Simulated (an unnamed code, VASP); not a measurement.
# Cross-check of BH5CN2 between VASP and the unnamed code, part 2 of 2

One calculation is typed for both programs; each brings its own data sets. How far apart do they land? The cell is taken from a series of runs on this material, whose earlier steps may have relaxed, scaled, displaced or heated it; both programs get it as it stands.

VASP 6.6.1 and the unnamed code.

So far. Step 2 (VASP: single point, PBE): The run ends at a pressure of -0.02 GPa, with forces up to 0.14 eV/Å.

## (5) VASP: single point, PBEsol

Level of this step: PBEsol; plane waves and PAW (N, C, B, H) (VASP).

A single point takes one fixed geometry, so differences don't come from the geometry; what else differs is listed under the comparison.

INCAR reads:

```
SYSTEM = BH5CN2
PREC = Accurate
ENCUT = 600
EDIFF = 1E-06
NELM = 120
ISMEAR = -1
SIGMA = 0.02
LREAL = Auto
ALGO = Normal
GGA = PS
NBANDS = 72
LORBIT = 11
LWAVE = .FALSE.
LCHARG = .FALSE.
ISIF = 2
LASPH = .TRUE.
GGA_COMPAT = .FALSE.
EFERMI = MIDGAP
KPAR = 4
```

POSCAR reads:

```
BH5CN2
1.0
    7.9797040000      0.0000000000      0.0000000000
    0.0000000000      6.5429050000      0.0000000000
    0.0000000000      0.0000000000      7.0607960000
N C B H
8 4 4 20
Direct
    0.9605790000      0.6491860000      0.6208120000
    0.0394210000      0.3508140000      0.1208120000
    0.5394210000      0.1491860000      0.1208120000
    0.4605790000      0.8508140000      0.6208120000
    0.3377670000      0.4563780000      0.8253840000
    0.6622330000      0.5436220000      0.3253840000
    0.1622330000      0.9563780000      0.3253840000
    0.8377670000      0.0436220000      0.8253840000
    0.0716310000      0.5339230000      0.6371700000
    0.9283690000      0.4660770000      0.1371700000
    0.4283690000      0.0339230000      0.1371700000
    0.5716310000      0.9660770000      0.6371700000
    0.2214930000      0.3787340000      0.6566500000
    0.7785070000      0.6212660000      0.1566500000
    0.2785070000      0.8787340000      0.1566500000
    0.7214930000      0.1212660000      0.6566500000
    0.3021240000      0.3819240000      0.5110960000
    0.6978760000      0.6180760000      0.0110960000
    0.1978760000      0.8819240000      0.0110960000
    0.8021240000      0.1180760000      0.5110960000
    0.1670010000      0.2084920000      0.6875510000
    0.8329990000      0.7915080000      0.1875510000
    0.3329990000      0.7084920000      0.1875510000
    0.6670010000      0.2915080000      0.6875510000
    0.2752600000      0.4592200000      0.9528140000
    0.7247400000      0.5407800000      0.4528140000
    0.2247400000      0.9592200000      0.4528140000
    0.7752600000      0.0407800000      0.9528140000
    0.4415300000      0.3652320000      0.8432110000
    0.5584700000      0.6347680000      0.3432110000
    0.0584700000      0.8652320000      0.3432110000
    0.9415300000      0.1347680000      0.8432110000
    0.3774560000      0.6025930000      0.7933110000
    0.6225440000      0.3974070000      0.2933110000
    0.1225440000      0.1025930000      0.2933110000
    0.8774560000      0.8974070000      0.7933110000
```

KPOINTS reads:

```
Automatic mesh
0
Gamma
4 4 4
0 0 0
```

PAW data sets: N, C, B and H (PBE family, release 64).

The run is started by

```console
$ mpirun -np 4 vasp_std
```

Numbers of over 12 decimals in the logs are rounded to 6 here.

Log:

```text
[banner, memory and clock lines left out]
running    4 mpi-ranks, on    1 nodes
[...]
|                                                                             |
|               ----> ADVICE to this user running VASP <----                  |
|                                                                             |
|     You enforced a specific xc type in the INCAR file but a different       |
|     [... a line on the potential file left out ...]
|     I HOPE YOU KNOW WHAT YOU ARE DOING!                                     |
|                                                                             |

 LDA part: xc-table for (Slater+PW92), standard interpolation
 POSCAR, INCAR and KPOINTS ok, starting setup
[...]
entering main loop
       N       E                     dE             d eps       ncg     rms          rms(c)
DAV:   1     0.411458215437E+03    0.41146E+03   -0.42192E+04  3888   0.118E+03
DAV:   2    -0.175959597904E+03   -0.58742E+03   -0.56579E+03  5032   0.251E+02
DAV:   3    -0.226492193543E+03   -0.50533E+02   -0.50149E+02  4880   0.745E+01
DAV:   4    -0.227413376804E+03   -0.92118E+00   -0.91945E+00  5032   0.116E+01
[...]
DAV:  14    -0.208764989028E+03   -0.31449E-04   -0.80198E-05  4832   0.338E-02    0.983E-03
DAV:  15    -0.208764997157E+03   -0.81285E-05   -0.15125E-05  4640   0.157E-02    0.477E-03
DAV:  16    -0.208764997567E+03   -0.41012E-06   -0.12322E-06  3680   0.571E-03
   1 F= -.20876500E+03 E0= -.20876500E+03  d E =0.000000E+00
```

Parts of OUTCAR (step 5):

```text
  Total       -1.6292870     -1.5478058     -1.3360858      0.0000000      0.0000000      0.0000000
  in kB       -7.0810409     -6.7269159     -5.8067597      0.0000000      0.0000000      0.0000000
  external PRESSURE =      -6.5382388 kB  Pullay stress =       0.0000000 kB

 POSITION                                       TOTAL-FORCE (eV/Angst)
 -----------------------------------------------------------------------------------
      7.66514      4.24756      4.38343        -0.118960      0.109611      0.000072
      0.31457      2.29534      0.85303         0.118960     -0.109611      0.000072
      4.30442      0.97611      0.85303         0.118960      0.109611      0.000072
      3.67528      5.56680      4.38343        -0.118960     -0.109611      0.000072
      2.69528      2.98604      5.82787        -0.277934     -0.133106     -0.272007
      5.28442      3.55687      2.29747         0.277934      0.133106     -0.272007
      1.29457      6.25749      2.29747         0.277934     -0.133106     -0.272007
      6.68513      0.28541      5.82787        -0.277934      0.133106     -0.272007
      0.57159      3.49341      4.49893         0.102422     -0.113959      0.001916
      7.40811      3.04950      0.96853        -0.102422      0.113959      0.001916
      3.41826      0.22195      0.96853        -0.102422     -0.113959      0.001916
      4.56145      6.32095      4.49893         0.102422      0.113959      0.001916
      1.76745      2.47802      4.63647        -0.056448      0.289011      0.141663
      6.21226      4.06488      1.10607         0.056448     -0.289011      0.141663
[...]
-----------------------------------------------------------------------------------
    total drift:                               -0.000000     -0.000000     -0.008088

  FREE ENERGIE OF THE ION-ELECTRON SYSTEM (eV)
  ---------------------------------------------------
  free  energy   TOTEN  =      -208.7649975667 eV

  energy  without entropy=     -208.7649975667  energy(sigma->0) =     -208.76499757

[... 2 parts as in an earlier step ...]

[... 1 further part left out ...]
[key lines of the parts left out:]
E-fermi :  -0.2160
```

The run ends at a pressure of -0.65 GPa, with forces up to 0.41 eV/Å.

## (6) the unnamed code: single point, PBEsol

The same cell, functional, mesh and smearing now go to the unnamed code, which takes its cutoff from its data sets.

The cell is taken from a series of runs on this material, whose earlier steps may have relaxed, scaled, displaced or heated it; both programs get it as it stands.

input.yaml reads:

```yaml
crystal:
  lattice:
    - [7.979704, 0.0, 0.0]
    - [0.0, 6.542905, 0.0]
    - [0.0, 0.0, 7.060796]
  atoms:
    - { symbol: "N", position: [0.960579, 0.649186, 0.620812] }
    - { symbol: "N", position: [0.039421, 0.350814, 0.120812] }
    - { symbol: "N", position: [0.539421, 0.149186, 0.120812] }
    - { symbol: "N", position: [0.460579, 0.850814, 0.620812] }
    - { symbol: "N", position: [0.337767, 0.456378, 0.825384] }
    - { symbol: "N", position: [0.662233, 0.543622, 0.325384] }
    - { symbol: "N", position: [0.162233, 0.956378, 0.325384] }
    - { symbol: "N", position: [0.837767, 0.043622, 0.825384] }
    - { symbol: C, position: [0.071631, 0.533923, 0.63717] }
    - { symbol: C, position: [0.928369, 0.466077, 0.13717] }
    - { symbol: C, position: [0.428369, 0.033923, 0.13717] }
    - { symbol: C, position: [0.571631, 0.966077, 0.63717] }
    - { symbol: B, position: [0.221493, 0.378734, 0.65665] }
    - { symbol: B, position: [0.778507, 0.621266, 0.15665] }
    - { symbol: B, position: [0.278507, 0.878734, 0.15665] }
    - { symbol: B, position: [0.721493, 0.121266, 0.65665] }
    - { symbol: H, position: [0.302124, 0.381924, 0.511096] }
    - { symbol: H, position: [0.697876, 0.618076, 0.011096] }
    - { symbol: H, position: [0.197876, 0.881924, 0.011096] }
    - { symbol: H, position: [0.802124, 0.118076, 0.511096] }
    - { symbol: H, position: [0.167001, 0.208492, 0.687551] }
    - { symbol: H, position: [0.832999, 0.791508, 0.187551] }
    - { symbol: H, position: [0.332999, 0.708492, 0.187551] }
    - { symbol: H, position: [0.667001, 0.291508, 0.687551] }
    - { symbol: H, position: [0.27526, 0.45922, 0.952814] }
    - { symbol: H, position: [0.72474, 0.54078, 0.452814] }
    - { symbol: H, position: [0.22474, 0.95922, 0.452814] }
    - { symbol: H, position: [0.77526, 0.04078, 0.952814] }
    - { symbol: H, position: [0.44153, 0.365232, 0.843211] }
    - { symbol: H, position: [0.55847, 0.634768, 0.343211] }
    - { symbol: H, position: [0.05847, 0.865232, 0.343211] }
    - { symbol: H, position: [0.94153, 0.134768, 0.843211] }
    - { symbol: H, position: [0.377456, 0.602593, 0.793311] }
    - { symbol: H, position: [0.622544, 0.397407, 0.293311] }
    - { symbol: H, position: [0.122544, 0.102593, 0.293311] }
    - { symbol: H, position: [0.877456, 0.897407, 0.793311] }
kpoints:
  mp_grid: { grid: [4, 4, 4] }
  band_path:
    path:
      - [0.0, 0.0, 0.0]
      - [0.5, 0.0, 0.0]
      - [0.5, 0.5, 0.0]
      - [0.0, 0.5, 0.0]
      - [0.0, 0.0, 0.0]
      - [0.0, 0.0, 0.5]
      - [0.5, 0.0, 0.5]
      - [0.5, 0.5, 0.5]
      - [0.0, 0.5, 0.5]
      - [0.0, 0.0, 0.5]
    npoints: 6
scf:
  occupations: { method: fermi_dirac, width: 0.02 }
  n_extra_bands: 40
hamiltonian:
  xc: pbesol
  pseudopotentials: { kind: paw }
output:
  forces: true
  stress: true
  dos:
    projected:
      site_lists:
        "N": [0, 1, 2, 3, 4, 5, 6, 7]
        C: [8, 9, 10, 11]
        B: [12, 13, 14, 15]
        H: [16, 17, 18, 19, 20, 21, 22, 23, 24, 25, 26, 27, 28, 29, 30, 31, 32, 33, 34, 35]
    de: 0.05
    e_range: [-36, 12]
    nscf_kmesh: { grid: [6, 6, 6] }
  fatbands: true
```

The run is started by

```console
$ dft run input.yaml --threads 4 --pin off --max-ram 12288MiB --backend cpu --events-out ev --progress --plain --runs-dir out
```

Log:

```text
[...]
Crystal: 36 atoms, lattice volume = 368.647 Å³
Basis set: ecut = 420 eV, 7193 PW (Γ), exchange–correlation on 108×90×96 points (8 copies of the dense FFT grid, shifted against one another)
Bands: 84, of which v1, the nominal top of the filled ones, is band 44 counted from 1 (43 counted from 0)
Symmetry: 4 space group operations
[...]
k-point 0: bands = [... 40 lower, -2.4475, -1.9502, -1.9491, -1.8423, 3.5299, 3.8072, 4.1593, 4.3903, ... 36 higher]
  k-point 1: bands = [... 40 lower, -2.4025, -2.0382, -1.9268, -1.8522, 3.6739, 3.9094, 4.1591, 4.2830, ... 36 higher]
  k-point 2: bands = [... 40 lower, -2.2377, -2.2377, -1.8832, -1.8832, 4.0012, 4.0012, 4.1076, 4.1076, ... 36 higher]
  k-point 26: bands = [... 40 lower, -2.1045, -2.1045, -1.9753, -1.9753, 3.9783, 3.9783, 4.0408, 4.0408, ... 36 higher]
[key lines of the parts left out:]
SCF converged after 8 iterations
Free energy (F): -4945.538158 eV
Fermi energy:    0.871501 eV
P = ⅓ Tr σ = -0.8040 GPa (-8.040 kbar)
```

Elapsed: 2.7 min, on 4 threads of Arm Neoverse V1, shared host; peak memory 1.7 GiB.

## (7) Differences

What differs besides the data sets and the points named for the pairs above, as far as they apply: the unnamed code makes its cores anew for this functional, VASP keeps those of its PBE data sets. Total energies have different zeros and are not compared.

The two programs side by side:

```tsv
quantity	unnamed code	VASP	difference
pressure (GPa)	-0.80	-0.65	-0.15
gap on the k mesh (eV)	5.351	5.357	-0.006
```

Forces on 10 of the 36 atoms, those with the largest forces and the largest differences (eV/Å; atoms numbered as in POSCAR):

```tsv
atom	unnamed code x, y, z	VASP x, y, z
N1	0.188, -0.152, 0.038	-0.119, 0.110, 0.000
N2	-0.188, 0.152, 0.038	0.119, -0.110, 0.000
N3	-0.188, -0.152, 0.038	0.119, 0.110, 0.000
N5	-0.284, -0.136, -0.281	-0.278, -0.133, -0.272
N6	0.284, 0.136, -0.281	0.278, 0.133, -0.272
N7	0.284, -0.136, -0.281	0.278, -0.133, -0.272
N8	-0.284, 0.136, -0.281	-0.278, 0.133, -0.272
B13	-0.051, 0.282, 0.141	-0.056, 0.289, 0.142
B14	0.051, -0.282, 0.141	0.056, -0.289, 0.142
B15	0.051, 0.282, 0.141	0.056, 0.289, 0.142
```

The forces differ by 111 meV/Å r.m.s., which is 81.3 % of the r.m.s. force of 0.136 eV/Å (both taken over all components). A gap on the mesh is an upper bound, since the band edges may lie between its points.

## (8) Results

```
r.m.s. force difference (single point, PBE)    : 102 meV/Å
r.m.s. force difference (single point, PBEsol) : 111 meV/Å
```

What this shows: The r.m.s. force difference is 111 meV/Å (single point, PBEsol), beyond the 12 meV/Å picked in this series as the mark of a large difference. What causes the difference of the single point, PBE pair stays open here. What causes the difference of the single point, PBEsol pair stays open here. Such differences can come from data sets, numerical settings and the points named under the comparisons, not from the functional's error against experiment.

[Lines on the potential files, build, host, timing and source positions are cut from VASP's logs without a mark.]

[Logs are printed without paths, hosts, clocks, repeated set-up lines and the standing remarks that a program may print on its own settings, such as how far it seeks lower states.]

[Hosts, paths, dates, database ids (printed as entryN), source tags and the programs' standing remarks are cut or masked in the printed files.]

[VASP runs that did not converge can be left out without a line of their own.]
